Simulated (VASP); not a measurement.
# NaSe in VASP: single point with PBEsol

Aim: the single point of NaSe with PBEsol.

Everything below comes from runs of VASP 6.6.1. Logs are shortened: lines on timing, memory, paths and dates and some standing lists are left out, and cuts for length are marked.

## Step 1: The cell of the first run

The cell holds a slab with vacuum, 8 atoms: a = 4.233 Å, b = 4.233 Å, c = 22.980 Å, α = 90.00°, β = 90.00°, γ = 90.00°.

## Step 2: Single point, PBEsol

INCAR

```
PREC     = Accurate       # precision mode
ENCUT    = 520            # plane-wave cutoff, eV
EDIFF    = 1E-6           # SCF threshold, eV
ISMEAR   = -1             # smearing method
SIGMA    = 0.1            # smearing width, eV
LREAL    = F              # projectors in reciprocal space
LASPH    = T              # aspherical terms in the spheres
NELM     = 80             # most SCF steps
ALGO     = Normal         # electronic algorithm
ISIF     = 2              # what is computed and relaxed
LWAVE    = F              # write WAVECAR
LCHARG   = F              # write CHGCAR
LDIPOL   = T            
IDIPOL   = 3            
DIPOL    = 0.5 0.5 0.500
GGA      = PS             # functional
NBANDS   = 36             # bands
```

KPOINTS

```
regular mesh
0
Gamma
  4 4 1
```

POSCAR

```
NaSe
1.0
    4.2331103019      0.0000000000      0.0000000000
    0.0000000000      4.2331103019      0.0000000000
    0.0000000000      0.0000000000     22.9797830000
Na Se
4 4
Direct
    0.0000000000      0.0000000000      0.3046155832
    0.5000000000      0.5000000000      0.4348718611
    1.0000000000      0.0000000000      0.5651281389
    0.5000000000      0.5000000000      0.6953844168
    0.5000000000      0.5000000000      0.3046155832
    0.0000000000      0.0000000000      0.4348718611
    0.5000000000      0.5000000000      0.5651281389
    0.0000000000      0.0000000000      0.6953844168
```

Potentials or basis: VASP PAW PBE potentials, release 64 (Na_pv, Se).

Command:

```sh
$ cat potpaw_PBE.64/Na_pv/POTCAR potpaw_PBE.64/Se/POTCAR > POTCAR
$ mpirun -np 1 vasp_std > vasp.out
```

OUTCAR:

```text
PREC = Accurate
   ENCUT = 520
   EDIFF = 1E-6
   ISMEAR = -1
   LREAL = F
   LASPH = T
   NELM = 80
   ISIF = 2
   GGA = PS

 ion  position               nearest neighbor table
   1  0.000  0.000  0.305-
   2  0.500  0.500  0.435-
   3  0.000  0.000  0.565-
   4  0.500  0.500  0.695-
   5  0.500  0.500  0.305-
   6  0.000  0.000  0.435-
   7  0.500  0.500  0.565-
   8  0.000  0.000  0.695-

  LATTYP: Found a simple tetragonal cell.
 ALAT       =     4.2331103019
 C/A-ratio  =     5.4285811994

  Lattice vectors:

 A1 = (   4.2331103019,   0.0000000000,   0.0000000000)
 A2 = (   0.0000000000,   4.2331103019,   0.0000000000)
 A3 = (   0.0000000000,   0.0000000000,  22.9797830000)

Analysis of symmetry for initial positions (statically):
=====================================================================
 Subroutine PRICEL returns:
 Original cell was already a primitive cell.

 Routine SETGRP: Setting up the symmetry group for a
 simple tetragonal supercell.

 Subroutine GETGRP returns: Found 16 space group operations
 (whereof  8 operations were pure point group operations)
 out of a pool of 16 trial point group operations.

The static configuration has the point symmetry C_4v.
 The point group associated with its full space group is D_4h.

Analysis of symmetry for dynamics (positions and initial velocities):
=====================================================================
 Subroutine PRICEL returns:
 Original cell was already a primitive cell.

 Routine SETGRP: Setting up the symmetry group for a
 simple tetragonal supercell.

 Subroutine GETGRP returns: Found 16 space group operations
 (whereof  8 operations were pure point group operations)
 out of a pool of 16 trial point group operations.

The dynamic configuration has the point symmetry C_4v.
 The point group associated with its full space group is D_4h.

 Subroutine INISYM returns: Found 16 space group operations
 (whereof  8 operations are pure point group operations),
 and found     1 'primitive' translations

----------------------------------------------------------------------------------------

                                     Primitive cell

  volume of cell :     411.7799

  direct lattice vectors                    reciprocal lattice vectors
     4.233110302  0.000000000  0.000000000     0.236232918  0.000000000  0.000000000
     0.000000000  4.233110302  0.000000000     0.000000000  0.236232918  0.000000000
     0.000000000  0.000000000 22.979783000     0.000000000  0.000000000  0.043516512

  length of vectors
     4.233110302  4.233110302 22.979783000     0.236232918  0.236232918  0.043516512

  position of ions in fractional coordinates (direct lattice)
     0.000000000  0.000000000  0.304615583
     0.500000000  0.500000000  0.434871861
     0.000000000  0.000000000  0.565128139
     0.500000000  0.500000000  0.695384417
     0.500000000  0.500000000  0.304615583
     0.000000000  0.000000000  0.434871861
     0.500000000  0.500000000  0.565128139
     0.000000000  0.000000000  0.695384417

  ion indices of the primitive-cell ions
   primitive index   ion index
                 1           1
                 2           2
                 3           3
                 4           4
                 5           5
                 6           6
                 7           7
                 8           8

----------------------------------------------------------------------------------------

 KPOINTS: regular mesh

Automatic generation of k-mesh.
 Grid dimensions read from file:
 generate k-points for:    4    4    1

 Generating k-lattice:

  Cartesian coordinates                     Fractional coordinates (reciprocal lattice)
     0.059058230  0.000000000  0.000000000     0.250000000  0.000000000  0.000000000
     0.000000000  0.059058230  0.000000000     0.000000000  0.250000000  0.000000000
     0.000000000  0.000000000  0.043516512     0.000000000  0.000000000  1.000000000

  Length of vectors
     0.059058230  0.059058230  0.043516512

  Shift w.r.t. Gamma in fractional coordinates (k-lattice)
     0.000000000  0.000000000  0.000000000

 Subroutine IBZKPT returns following result:
 ===========================================

 Found      6 irreducible k-points:

 Following reciprocal coordinates:
            Coordinates               Weight
  0.000000  0.000000  0.000000      1.000000
  0.250000  0.000000  0.000000      4.000000
  0.500000  0.000000  0.000000      2.000000
  0.250000  0.250000  0.000000      4.000000
  0.500000  0.250000  0.000000      4.000000
  0.500000  0.500000  0.000000      1.000000
   k-points           NKPTS =      6   k-points in BZ     NKDIM =      6   number of bands    NBANDS=     36
   number of dos      NEDOS =    301   number of ions     NIONS =      8
   total plane-waves  NPLWV = 184320
   dimension x,y,z NGX =    32 NGY =   32 NGZ =  180
   dimension x,y,z NGXF=    64 NGYF=   64 NGZF=  360
   ions per type =               4   4
   NGX,Y,Z   is equivalent  to a cutoff of  12.57, 12.57, 13.02 a.u.
   NGXF,Y,Z  is equivalent  to a cutoff of  25.13, 25.13, 26.04 a.u.
 SYSTEM =  unknown system
   PREC   = accura    normal or accurate (medium, high low for compatibility)
   ISTART =      0    job   : 0-new  1-cont  2-samecut
   ICHARG =      2    charge: 1-file 2-atom 10-const
   ISPIN  =      1    spin polarized calculation?
   LNONCOLLINEAR =      F non collinear calculations
   LSORBIT =      F    spin-orbit coupling
   LASPH  =      T    aspherical Exc in radial PAW
   ENCUT  =  520.0 eV  38.22 Ry    6.18 a.u.   7.87  7.87 42.73*2*pi/ulx,y,z
   NELM   =     80;   NELMIN=  2; NELMDL= -5     # of ELM steps
   EDIFF  = 0.1E-05   stopping-criterion for ELM
   LREAL  =      F    real-space projection
   EDIFFG = 0.1E-04   stopping-criterion for IOM
   NSW    =      0    number of steps for IOM
   IBRION =     -1    ionic relax: 0-MD 1-quasi-New 2-CG
   NFREE  =      0    steps in history (QN), initial steepest desc. (CG)
   ISIF   =      2    stress and relaxation
   ISYM   =      2    0-nonsym 1-usesym 2-fastsym
   POTIM  = 0.5000    time-step for ionic-motion
   TEBEG  =    0.0;   TEEND  =   0.0 temperature during run
   PSTRESS=    0.0 pullay stress
   NELECT =      52.0000    total number of electrons
   NUPDOWN=      -1.0000    fix difference up-down
   EMIN   =  10.00;   EMAX   =-10.00  energy-range for DOS
   EFERMI =   0.00;   METHOD = LEGACY
   ISMEAR =    -1;   SIGMA  =   0.10  broadening in eV -4-tet -1-fermi 0-gaus
   EFERMI_NEDOS =   21; number of points for ismear=-14 and -15
   IALGO  =     38    algorithm
   IMIX   =      4    mixing-type and parameters
     AMIX     =   0.40;   BMIX     =  1.00
     AMIX_MAG =   1.60;   BMIX_MAG =  1.00
  volume/ion in A,a.u.               =      51.47       347.35
  Fermi-wavevector in a.u.,A,eV,Ry     =   0.821336  1.552100  9.178395  0.674593
  Thomas-Fermi vector in A             =   1.932477
   LORBIT       =      0    0 simple, 1 ext, 2 COOP (PROOUT), +10 PAW based schemes
   GGA     = PS    functional components
   LHFCALC =     F    Hartree Fock is set to
   AEXX    =    0.0000 exact exchange contribution
   IVDW    =     0    specifies the selected vdW correction
   LEPSILON=     F    determine dielectric tensor
   LRPA    =     F    only Hartree local field effects (RPA)
 non-spin polarized calculation
  energy-cutoff  :      520.00
  volume of cell :      411.78
 maximum number of plane-waves:     11132
 NGX is ok and might be reduce to    32
   NGX = 15   NGY = 15   NGZ = 85

 dipolmoment           0.000000      0.000000     -0.000000 electrons x Angstroem

 number of electron      51.9999973 magnetization

 dipolmoment           0.000000      0.000000      0.000000 electrons x Angstroem

 Free energy of the ion-electron system (eV)
  ---------------------------------------------------
  ext. energy  EPLUGINS =         0.00000000
  ---------------------------------------------------
  free energy    TOTEN  =       -23.58366779 eV

  energy without entropy =      -23.13955439  energy(sigma->0) =      -23.36161109

 E-fermi :  -2.5335     XC(G=0):  -4.7475

 val. band max:       -2.6223734509   @ k =   0.2500   0.0000   0.0000
 cond. band min:      -2.5191702269   @ k =   0.2500   0.0000   0.0000
 fundamental gap:      0.1032032240
 Fermi energy:        -2.5334560791

 k-point     1 :       0.0000    0.0000    0.0000
  band No.  band energies     occupation
      1     -24.9325      2.00000
      2     -24.9325      2.00000
      3     -24.8994      2.00000
      4     -24.8994      2.00000
      5     -24.8994      2.00000
      6     -24.8994      2.00000
[... 28 lines left out ...]
     35       3.3576      0.00000
     36       3.8328      0.00000

 k-point     2 :       0.2500    0.0000    0.0000
  band No.  band energies     occupation
      1     -24.9323      2.00000
      2     -24.9323      2.00000
      3     -24.9033      2.00000
      4     -24.9033      2.00000
      5     -24.8989      2.00000
      6     -24.8989      2.00000
[... 28 lines left out ...]
     35       4.3010      0.00000
     36       4.8334      0.00000

 k-point     3 :       0.5000    0.0000    0.0000
  band No.  band energies     occupation
      1     -24.9320      2.00000
      2     -24.9320      2.00000
      3     -24.9073      2.00000
      4     -24.9073      2.00000
      5     -24.8983      2.00000
      6     -24.8983      2.00000
[... 28 lines left out ...]
     35       4.6821      0.00000
     36       4.6821      0.00000

 k-point     4 :       0.2500    0.2500    0.0000
  band No.  band energies     occupation
      1     -24.9320      2.00000
      2     -24.9320      2.00000
      3     -24.9028      2.00000
      4     -24.9028      2.00000
      5     -24.9022      2.00000
      6     -24.9022      2.00000
[... 28 lines left out ...]
     35       4.5002      0.00000
     36       4.5867      0.00000

 k-point     5 :       0.5000    0.2500    0.0000
  band No.  band energies     occupation
      1     -24.9318      2.00000
      2     -24.9318      2.00000
      3     -24.9061      2.00000
      4     -24.9061      2.00000
      5     -24.9016      2.00000
      6     -24.9016      2.00000
[... 28 lines left out ...]
     35       4.5293      0.00000
     36       4.5293      0.00000

 k-point     6 :       0.5000    0.5000    0.0000
  band No.  band energies     occupation
      1     -24.9315      2.00000
      2     -24.9315      2.00000
      3     -24.9049      2.00000
      4     -24.9049      2.00000
      5     -24.9049      2.00000
      6     -24.9049      2.00000
[... 28 lines left out ...]
     35       4.4068      0.00000
     36       4.4068      0.00000

------------------------ aborting loop because EDIFF is reached ----------------------------------------

 vacuum level on the upper side and lower side of the slab       (xc-potential included)        -0.120        -0.120

  FORCE on cell =-STRESS in cart. coord.  units (eV):
  Direction    XX          YY          ZZ          XY          YZ          ZX
  --------------------------------------------------------------------------------------
  -------------------------------------------------------------------------------------
  Total       -3.2490761     -3.2490761     -1.2909223      0.0000000      0.0000000      0.0000000
  in kB      -12.6416968    -12.6416968     -5.0227968      0.0000000      0.0000000      0.0000000
  external PRESSURE =     -10.1020635 kB  Pullay stress =       0.0000000 kB

 VOLUME and BASIS-vectors are now :
 -----------------------------------------------------------------------------
  energy-cutoff  :      520.00
  volume of cell :      411.78
      direct lattice vectors                 reciprocal lattice vectors
     4.233110302  0.000000000  0.000000000     0.236232918  0.000000000  0.000000000
     0.000000000  4.233110302  0.000000000     0.000000000  0.236232918  0.000000000
     0.000000000  0.000000000 22.979783000     0.000000000  0.000000000  0.043516512

 POSITION                                       TOTAL-FORCE (eV/Angst)
 -----------------------------------------------------------------------------------
      0.00000      0.00000      7.00000         0.000000      0.000000      0.034826
      2.11656      2.11656      9.99326         0.000000      0.000000     -0.032332
      0.00000      0.00000     12.98652         0.000000     -0.000000      0.032332
      2.11656      2.11656     15.97978         0.000000     -0.000000     -0.034826
      2.11656      2.11656      7.00000        -0.000000      0.000000      0.118140
      0.00000      0.00000      9.99326         0.000000     -0.000000      0.000919
      2.11656      2.11656     12.98652         0.000000      0.000000     -0.000919
      0.00000      0.00000     15.97978         0.000000      0.000000     -0.118140
 -----------------------------------------------------------------------------------
    total drift:                                0.000000     -0.000000      0.000000

  FREE ENERGIE OF THE ION-ELECTRON SYSTEM (eV)
  ---------------------------------------------------
  free  energy   TOTEN  =       -23.5836677894 eV

  energy  without entropy=      -23.1395543919  energy(sigma->0) =      -23.36161109

 vacuum level on the upper side and lower side of the slab         2.719         2.719
```

It took 4.1 min on 1 thread of Intel Xeon 8259CL, shared host; peak memory 0.43 GiB.

Results:

- Free energy: -23.5837 eV
- Largest force: 0.118 eV/Å
- Band gap on the k mesh: zero (bands 26 and 27 overlap by 0.40 eV)

Forces in eV/Å, atoms in the order of the input:
```
Na   0.000  0.000  0.035
Na   0.000  0.000 -0.032
Na   0.000  0.000  0.032
Na   0.000  0.000 -0.035
Se   0.000  0.000  0.118
Se   0.000  0.000  0.001
Se   0.000  0.000 -0.001
Se   0.000  0.000 -0.118
```

Levels at points of the mesh, in eV from the Fermi level:
```csv
k point,band 21,band 22,band 23,band 24,band 25,band 26,band 27,band 28,band 29,band 30
"(0.00, 0.00, 0.00)",-0.41,-0.19,-0.19,0.08,0.10,0.10,0.33,0.33,3.60,4.05
"(0.50, 0.00, 0.00)",-0.54,-0.54,-0.10,-0.10,0.04,0.04,0.09,0.09,5.34,5.34
"(0.50, 0.50, 0.00)",-1.10,-1.10,-0.67,-0.67,-0.66,-0.66,-0.28,-0.28,5.14,5.14
```

Caveat: the k points lie up to 0.37 Å⁻¹ apart; the PAW data sets were made with another functional, which shifts forces and pressure a little.
